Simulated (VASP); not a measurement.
# NaMgF3 (P4/mmm) in VASP: notebook, part 2 of 2

VASP 6.6.1.

## 4. Single point, PBEsol (strain +0.000 along x and y, -0.080 along z)

INCAR

```
PREC = Accurate
ENCUT = 520
EDIFF = 1E-6
ISMEAR = 0
SIGMA = 0.05
LREAL = False
LASPH = True
NELM = 100
ALGO = Normal
ISIF = 2
LWAVE = False
LCHARG = False
GGA = PS
NBANDS = 23
```

KPOINTS

```
regular mesh
0
Gamma
  6 6 6
```

POSCAR

```
NaMgF3
1.0
    3.9508390000      0.0000000000      0.0000000000
    0.0000000000      3.9508390000      0.0000000000
    0.0000000000      0.0000000000      3.6347718800
Na Mg F
1 1 3
Direct
    0.0000000000      0.0000000000      0.0000000000
    0.5000000000      0.5000000000      0.5000000000
    0.5000000000      0.5000000000      0.0000000000
    0.5000000000      0.0000000000      0.5000000000
    0.0000000000      0.5000000000      0.5000000000
```

Potentials or basis: VASP PAW PBE potentials, release 64 (Na_pv, Mg, F).

On the command line:

```
$ cat potpaw_PBE.64/Na_pv/POTCAR potpaw_PBE.64/Mg/POTCAR potpaw_PBE.64/F/POTCAR > POTCAR
$ mpirun -np 1 vasp_std > vasp.out
```

OUTCAR:

```text
PREC = Accurate
   ENCUT = 520
   EDIFF = 1E-6
   ISMEAR = 0
   LREAL = False
   LASPH = True
   NELM = 100
   ISIF = 2
   GGA = PS

 ion  position               nearest neighbor table
   1  0.000  0.000  0.000-
   2  0.500  0.500  0.500-   3 1.82   3 1.82   5 1.98   4 1.98   4 1.98   5 1.98
   3  0.500  0.500  0.000-   2 1.82   2 1.82
   4  0.500  0.000  0.500-   2 1.98   2 1.98
   5  0.000  0.500  0.500-   2 1.98   2 1.98

  LATTYP: Found a simple tetragonal cell.
 ALAT       =     3.9508390000
 C/A-ratio  =     0.9200000000

  Lattice vectors:

 A1 = (   3.9508390000,   0.0000000000,   0.0000000000)
 A2 = (   0.0000000000,   3.9508390000,   0.0000000000)
 A3 = (   0.0000000000,   0.0000000000,   3.6347718800)

Analysis of symmetry for initial positions (statically):
=====================================================================
 Subroutine PRICEL returns:
 Original cell was already a primitive cell.

 Routine SETGRP: Setting up the symmetry group for a
 simple tetragonal supercell.

 Subroutine GETGRP returns: Found 16 space group operations
[... 171 lines left out ...]

 E-fermi :  -1.0715     XC(G=0):  -9.7570

 val. band max:       -1.2853071551   @ k =   0.5000   0.5000   0.5000
 cond. band min:       4.8896467390   @ k =   0.0000   0.0000   0.0000
 fundamental gap:      6.1749538941
 Fermi energy:        -1.0714990780

 k-point     1 :       0.0000    0.0000    0.0000
  band No.  band energies     occupation
      1     -21.8156      2.00000
      2     -21.2102      2.00000
      3     -21.2102      2.00000
      4     -21.2043      2.00000
      5     -20.8474      2.00000
      6     -20.7189      2.00000
[... 613 lines left out ...]
     22      15.9935      0.00000
     23      16.4422      0.00000

 [... further k-points ...]

------------------------ aborting loop because EDIFF is reached ----------------------------------------

  FORCE on cell =-STRESS in cart. coord.  units (eV):
  Direction    XX          YY          ZZ          XY          YZ          ZX
  --------------------------------------------------------------------------------------
  -------------------------------------------------------------------------------------
  Total       -0.0063848     -0.0063848      5.0849559      0.0000000      0.0000000      0.0000000
  in kB       -0.1803022     -0.1803022    143.5958693      0.0000000      0.0000000      0.0000000
  external PRESSURE =      47.7450883 kB  Pullay stress =       0.0000000 kB

 VOLUME and BASIS-vectors are now :
 -----------------------------------------------------------------------------
  energy-cutoff  :      520.00
  volume of cell :       56.74
      direct lattice vectors                 reciprocal lattice vectors
     3.950839000  0.000000000  0.000000000     0.253110795  0.000000000  0.000000000
     0.000000000  3.950839000  0.000000000     0.000000000  0.253110795  0.000000000
     0.000000000  0.000000000  3.634771880     0.000000000  0.000000000  0.275120429

 POSITION                                       TOTAL-FORCE (eV/Angst)
 -----------------------------------------------------------------------------------
      0.00000      0.00000      0.00000         0.000000      0.000000      0.000000
      1.97542      1.97542      1.81739         0.000000      0.000000      0.000000
      1.97542      1.97542      0.00000         0.000000      0.000000      0.000000
      1.97542      0.00000      1.81739         0.000000      0.000000      0.000000
      0.00000      1.97542      1.81739         0.000000      0.000000      0.000000
 -----------------------------------------------------------------------------------
    total drift:                                0.000000      0.000000     -0.000000

  FREE ENERGIE OF THE ION-ELECTRON SYSTEM (eV)
  ---------------------------------------------------
  free  energy   TOTEN  =       -24.8509772091 eV

  energy  without entropy=      -24.8509772091  energy(sigma->0) =      -24.85097721
```

stdout:

```text
POSCAR found type information on POSCAR NaMgF
 POSCAR found :  3 types and       5 ions
 scaLAPACK will be used
 -----------------------------------------------------------------------------
|                                                                             |
|                                                                             |
|     You enforced a specific xc type in the INCAR file but a different       |
|     I HOPE YOU KNOW WHAT YOU ARE DOING!                                     |
|                                                                             |
 -----------------------------------------------------------------------------

 LDA part: xc-table for (Slater+PW92), standard interpolation
 POSCAR, INCAR and KPOINTS ok, starting setup
 FFT: planning ... GRIDC
 FFT: planning ... GRID_SOFT
 FFT: planning ... GRID
 WAVECAR not read
 entering main loop
```

Wall time 32 s (1 thread of Intel Xeon Platinum 8488C (Sapphire Rapids), shared host); peak memory 0.19 GiB.

What came out:

```yaml
Free_energy: -24.8510 eV
Pressure: 4.8 GPa
Band_gap_on_the_k_mesh: 6.17 eV (least direct gap 6.63 eV)
```

Stress tensor (GPa, compression positive):
```
-0.02  0.00  0.00
 0.00 -0.02  0.00
 0.00  0.00 14.36
```

Caveat: the cell differs from its parent crystal (strain +0.000 along x and y, -0.080 along z); the stress differs along the axes, from -0 to 14 GPa; the PAW data sets were made with another functional, which shifts forces and pressure a little.

## 5. Single point, PBEsol (strain +0.040 along x and y, -0.080 along z)

INCAR

```
SYSTEM = NaMgF3
PREC     = Accurate       ! precision mode
ENCUT    = 520            ! plane-wave cutoff, eV
EDIFF    = 1E-7           ! SCF threshold, eV
ISMEAR   = 0              ! smearing method
SIGMA    = 0.05           ! smearing width, eV
LREAL    = .FALSE.        ! projectors in reciprocal space
LASPH    = .TRUE.         ! aspherical terms in the spheres
NELM     = 100            ! most SCF steps
ALGO     = Normal         ! electronic algorithm
ISIF     = 2              ! what is computed and relaxed
LWAVE    = .FALSE.        ! write WAVECAR
LCHARG   = .FALSE.        ! write CHGCAR
GGA      = PS             ! functional
NBANDS   = 23             ! bands
```

KPOINTS

```
regular mesh
0
G
  6 6 6
  0 0 0
```

Changes to POSCAR since step 4:

```diff
@@ -2,4 +2,4 @@
 1.0
-    3.9508390000      0.0000000000      0.0000000000
-    0.0000000000      3.9508390000      0.0000000000
+    4.1088725600      0.0000000000      0.0000000000
+    0.0000000000      4.1088725600      0.0000000000
     0.0000000000      0.0000000000      3.6347718800
```

Potentials or basis: VASP PAW PBE potentials, release 64 (Na_pv, Mg, F).

On the command line:

```
$ cat potpaw_PBE.64/Na_pv/POTCAR potpaw_PBE.64/Mg/POTCAR potpaw_PBE.64/F/POTCAR > POTCAR
$ mpirun -np 1 vasp_std > vasp.out
```

OUTCAR:

```text
SYSTEM = NaMgF3
   PREC = Accurate
   ENCUT = 520
   EDIFF = 1E-7
   ISMEAR = 0
   LREAL = .FALSE.
   LASPH = .TRUE.
   NELM = 100
   ISIF = 2
   GGA = PS

 ion  position               nearest neighbor table
   1  0.000  0.000  0.000-
   2  0.500  0.500  0.500-   3 1.82   3 1.82   5 2.05   4 2.05   4 2.05   5 2.05
   3  0.500  0.500  0.000-   2 1.82   2 1.82
   4  0.500  0.000  0.500-   2 2.05   2 2.05
   5  0.000  0.500  0.500-   2 2.05   2 2.05

  LATTYP: Found a simple tetragonal cell.
[... 827 lines left out ...]
  --------------------------------------------------------------------------------------
  -------------------------------------------------------------------------------------
  Total       -2.3207402     -2.3207402      4.0971077      0.0000000      0.0000000      0.0000000
  in kB      -60.5919057    -60.5919057    106.9708530      0.0000000      0.0000000      0.0000000
  external PRESSURE =      -4.7376528 kB  Pullay stress =       0.0000000 kB

 VOLUME and BASIS-vectors are now :
 -----------------------------------------------------------------------------
  energy-cutoff  :      520.00
  volume of cell :       61.37
      direct lattice vectors                 reciprocal lattice vectors
     4.108872560  0.000000000  0.000000000     0.243375764  0.000000000  0.000000000
     0.000000000  4.108872560  0.000000000     0.000000000  0.243375764  0.000000000
     0.000000000  0.000000000  3.634771880     0.000000000  0.000000000  0.275120429

 POSITION                                       TOTAL-FORCE (eV/Angst)
 -----------------------------------------------------------------------------------
      0.00000      0.00000      0.00000         0.000000      0.000000      0.000000
      2.05444      2.05444      1.81739         0.000000      0.000000      0.000000
      2.05444      2.05444      0.00000         0.000000      0.000000      0.000000
      2.05444      0.00000      1.81739         0.000000      0.000000      0.000000
      0.00000      2.05444      1.81739         0.000000      0.000000      0.000000
 -----------------------------------------------------------------------------------
    total drift:                                0.000000     -0.000000     -0.000000

  FREE ENERGIE OF THE ION-ELECTRON SYSTEM (eV)
  ---------------------------------------------------
  free  energy   TOTEN  =       -24.7658880231 eV

  energy  without entropy=      -24.7658880231  energy(sigma->0) =      -24.76588802
```

OSZICAR:

```text
N       E                     dE             d eps       ncg     rms          rms(c)
DAV:   1     0.272141410017E+03    0.27214E+03   -0.15886E+04  1896   0.140E+03
DAV:   2    -0.569764310262E+01   -0.27784E+03   -0.25745E+03  2156   0.398E+02
DAV:   3    -0.264039814990E+02   -0.20706E+02   -0.20597E+02  2239   0.107E+02
DAV:   4    -0.267106877154E+02   -0.30671E+00   -0.30662E+00  1959   0.142E+01
DAV:   5    -0.267158577151E+02   -0.51700E-02   -0.51698E-02  2197   0.179E+00    0.802E+00
DAV:   6    -0.248279370818E+02    0.18879E+01   -0.58672E+00  2183   0.171E+01    0.268E+00
DAV:   7    -0.247849248195E+02    0.43012E-01   -0.65229E-02  1994   0.273E+00    0.164E+00
DAV:   8    -0.247653781637E+02    0.19547E-01   -0.46982E-02  2502   0.531E+00    0.195E-01
DAV:   9    -0.247657190658E+02   -0.34090E-03   -0.51073E-03  2173   0.583E-01    0.981E-02
DAV:  10    -0.247658968331E+02   -0.17777E-03   -0.59486E-04  2150   0.237E-01    0.217E-02
DAV:  11    -0.247658861737E+02    0.10659E-04   -0.62929E-05  2637   0.167E-01    0.758E-03
DAV:  12    -0.247658887225E+02   -0.25488E-05   -0.19958E-05  2008   0.430E-02    0.698E-03
DAV:  13    -0.247658882312E+02    0.49137E-06   -0.31883E-06  2232   0.138E-02    0.216E-03
DAV:  14    -0.247658880494E+02    0.18181E-06   -0.37627E-07  2104   0.892E-03    0.725E-04
DAV:  15    -0.247658880231E+02    0.26245E-07   -0.82535E-08  1193   0.265E-03
   1 F= -.24765888E+02 E0= -.24765888E+02  d E =-.325418E-14
```

It took 42 s on 1 thread of Intel Xeon Platinum 8488C (Sapphire Rapids), shared host; peak memory 0.2 GiB.

Results:

```
Free energy            : -24.7659 eV
Pressure               : -0.5 GPa
Band gap on the k mesh : 5.82 eV (least direct gap 6.21 eV)
```

Caveat: the cell differs from its parent crystal (strain +0.040 along x and y, -0.080 along z); the stress differs along the axes, from -6 to 11 GPa; the PAW data sets were made with another functional, which shifts forces and pressure a little.

## 6. Single point, PBEsol (strain +0.000 along x and y, +0.080 along z)

INCAR

```
SYSTEM = NaMgF3
PREC = Accurate
ENCUT = 520
EDIFF = 1E-6
ISMEAR = 0
SIGMA = 0.05
LREAL = .FALSE.
LASPH = .TRUE.
NELM = 100
ALGO = Normal
ISIF = 2
LWAVE = .FALSE.
LCHARG = .TRUE.
GGA = PS
LELF = .TRUE.
LVHAR = .TRUE.
NBANDS = 23
```

KPOINTS

```
Automatic mesh
0
G
  6 6 6
  0 0 0
```

Changes to POSCAR since step 5:

```diff
@@ -2,5 +2,5 @@
 1.0
-    4.1088725600      0.0000000000      0.0000000000
-    0.0000000000      4.1088725600      0.0000000000
-    0.0000000000      0.0000000000      3.6347718800
+    3.9508390000      0.0000000000      0.0000000000
+    0.0000000000      3.9508390000      0.0000000000
+    0.0000000000      0.0000000000      4.2669061200
 Na Mg F
```

Potentials or basis: VASP PAW PBE potentials, release 64 (Na_pv, Mg, F).

On the command line:

```
$ cat potpaw_PBE.64/Na_pv/POTCAR potpaw_PBE.64/Mg/POTCAR potpaw_PBE.64/F/POTCAR > POTCAR
$ mpirun -np 1 vasp_std > vasp.out
```

It took 42 s on 1 thread of Intel Xeon Platinum 8488C (Sapphire Rapids), shared host; peak memory 0.2 GiB.

The run converged. Its results:

```
Free energy            : -24.8032 eV
Pressure               : -6.3 GPa
Band gap on the k mesh : 5.43 eV (least direct gap 5.86 eV)
```

Stress tensor (GPa, compression positive):
```
-4.73  0.00  0.00
 0.00 -4.73  0.00
 0.00  0.00 -9.48
```

Levels at points of the mesh, in eV from the valence-band top:
```tsv
k point	band 11	band 12	band 13	band 14	band 15	band 16	band 17	band 18	band 19	band 20
(0.00, 0.00, 0.00)	-0.57	-0.57	-0.47	-0.47	-0.43	5.43	12.17	13.01	13.09	13.67
(0.50, 0.00, 0.00)	-1.13	-1.01	-0.78	-0.52	-0.49	8.48	8.60	13.44	13.88	14.55
(0.50, 0.50, 0.00)	-1.10	-1.10	-0.99	-0.99	0.00	10.07	10.59	10.59	11.95	13.97
(0.00, 0.00, 0.50)	-0.83	-0.77	-0.77	-0.53	-0.53	7.99	8.57	14.02	14.17	14.32
(0.50, 0.00, 0.50)	-1.20	-1.08	-1.01	-0.76	-0.10	9.77	10.16	10.46	11.86	14.94
(0.50, 0.50, 0.50)	-1.24	-1.02	-0.09	-0.09	0.00	9.83	11.77	12.12	12.12	12.31
```

Caveat: the cell differs from its parent crystal (strain +0.000 along x and y, +0.080 along z); the cell stands under tension; the PAW data sets were made with another functional, which shifts forces and pressure a little. A k mesh can miss the band edges.

## 7. Single point, PBEsol (strain +0.080 along x and y, -0.080 along z)

INCAR

```
ALGO = Normal
EDIFF = 1E-6
ENCUT = 520
GGA = PS
ISIF = 2
ISMEAR = 0
LASPH = T
LCHARG = T
LELF = T
LREAL = F
LVHAR = T
LWAVE = F
NBANDS = 23
NELM = 100
PREC = Accurate
SIGMA = 0.05
```

KPOINTS

```
k-points
0
Gamma
  6 6 6
```

Changes to POSCAR since step 6:

```diff
@@ -2,5 +2,5 @@
 1.0
-    3.9508390000      0.0000000000      0.0000000000
-    0.0000000000      3.9508390000      0.0000000000
-    0.0000000000      0.0000000000      4.2669061200
+    4.2669061200      0.0000000000      0.0000000000
+    0.0000000000      4.2669061200      0.0000000000
+    0.0000000000      0.0000000000      3.6347718800
 Na Mg F
```

On the command line:

```
$ cat potpaw_PBE.64/Na_pv/POTCAR potpaw_PBE.64/Mg/POTCAR potpaw_PBE.64/F/POTCAR > POTCAR
$ mpirun -np 1 vasp_std > vasp.out
```

Run time: 33 s. Hardware: 1 thread of Intel Xeon Platinum 8488C (Sapphire Rapids), shared host; peak memory 0.2 GiB.

The run converged. Its results:

```yaml
Free_energy: -24.5343 eV
Pressure: -3.8 GPa
Band_gap_on_the_k_mesh: 5.51 eV (least direct gap 5.76 eV)
```

Stress tensor (GPa, compression positive):
```
-9.64  0.00  0.00
 0.00 -9.64  0.00
 0.00  0.00  7.99
```

Levels at points of the mesh, in eV from the valence-band top:
| k point | band 13 | band 14 | band 15 | band 16 | band 17 | band 18 |
| --- | --- | --- | --- | --- | --- | --- |
| (0.00, 0.00, 0.00) | -0.32 | -0.30 | -0.25 | 5.51 | 12.15 | 13.23 |
| (0.50, 0.00, 0.00) | -0.48 | -0.44 | -0.28 | 8.06 | 8.67 | 13.26 |
| (0.50, 0.50, 0.00) | -0.48 | -0.48 | -0.03 | 9.52 | 10.17 | 10.17 |
| (0.00, 0.00, 0.50) | -0.63 | -0.38 | -0.38 | 8.72 | 9.18 | 13.81 |
| (0.50, 0.00, 0.50) | -0.86 | -0.73 | -0.01 | 10.27 | 10.33 | 11.09 |
| (0.50, 0.50, 0.50) | 0.00 | 0.00 | 0.00 | 10.00 | 11.89 | 11.89 |

Caveat: the cell differs from its parent crystal (strain +0.080 along x and y, -0.080 along z); the stress differs along the axes, from -10 to 8 GPa; the PAW data sets were made with another functional, which shifts forces and pressure a little.

## 8. Overview

| cell | gap on the mesh (eV) | pressure (GPa) |
| --- | --- | --- |
| a = 3.635, b = 3.635, c = 3.951 Å, 5 atoms | 6.47 | 14.1 |
| a = 3.635, b = 3.635, c = 4.109 Å, 5 atoms | 6.20 | 10.7 |
| a = 3.951, b = 3.951, c = 3.635 Å, 5 atoms | 6.17 | 4.8 |
| a = 4.109, b = 4.109, c = 3.635 Å, 5 atoms | 5.82 | -0.5 |
| a = 3.951, b = 3.951, c = 4.267 Å, 5 atoms | 5.43 | -6.3 |
| a = 4.267, b = 4.267, c = 3.635 Å, 5 atoms | 5.51 | -3.8 |

Alike in all rows: task single point; level PBEsol; potentials or basis VASP PAW PBE potentials, release 64 (Na_pv, Mg, F); no spin polarisation; k mesh 6 × 6 × 6; cutoff (eV) 520; smearing gaussian 0.05 eV.

Caveats: the PAW data sets were made with another functional, which shifts forces and pressure a little; the stress differs along the axes, from 4 to 19 GPa (at least some runs); the stress differs along the axes, from -2 to 17 GPa (at least some runs); the stress differs along the axes, from -0 to 14 GPa (at least some runs); the stress differs along the axes, from -6 to 11 GPa (at least some runs); the cell stands under tension (at least some runs); the stress differs along the axes, from -10 to 8 GPa (at least some runs).

Absolute energies hang on the potentials; compare differences alone.
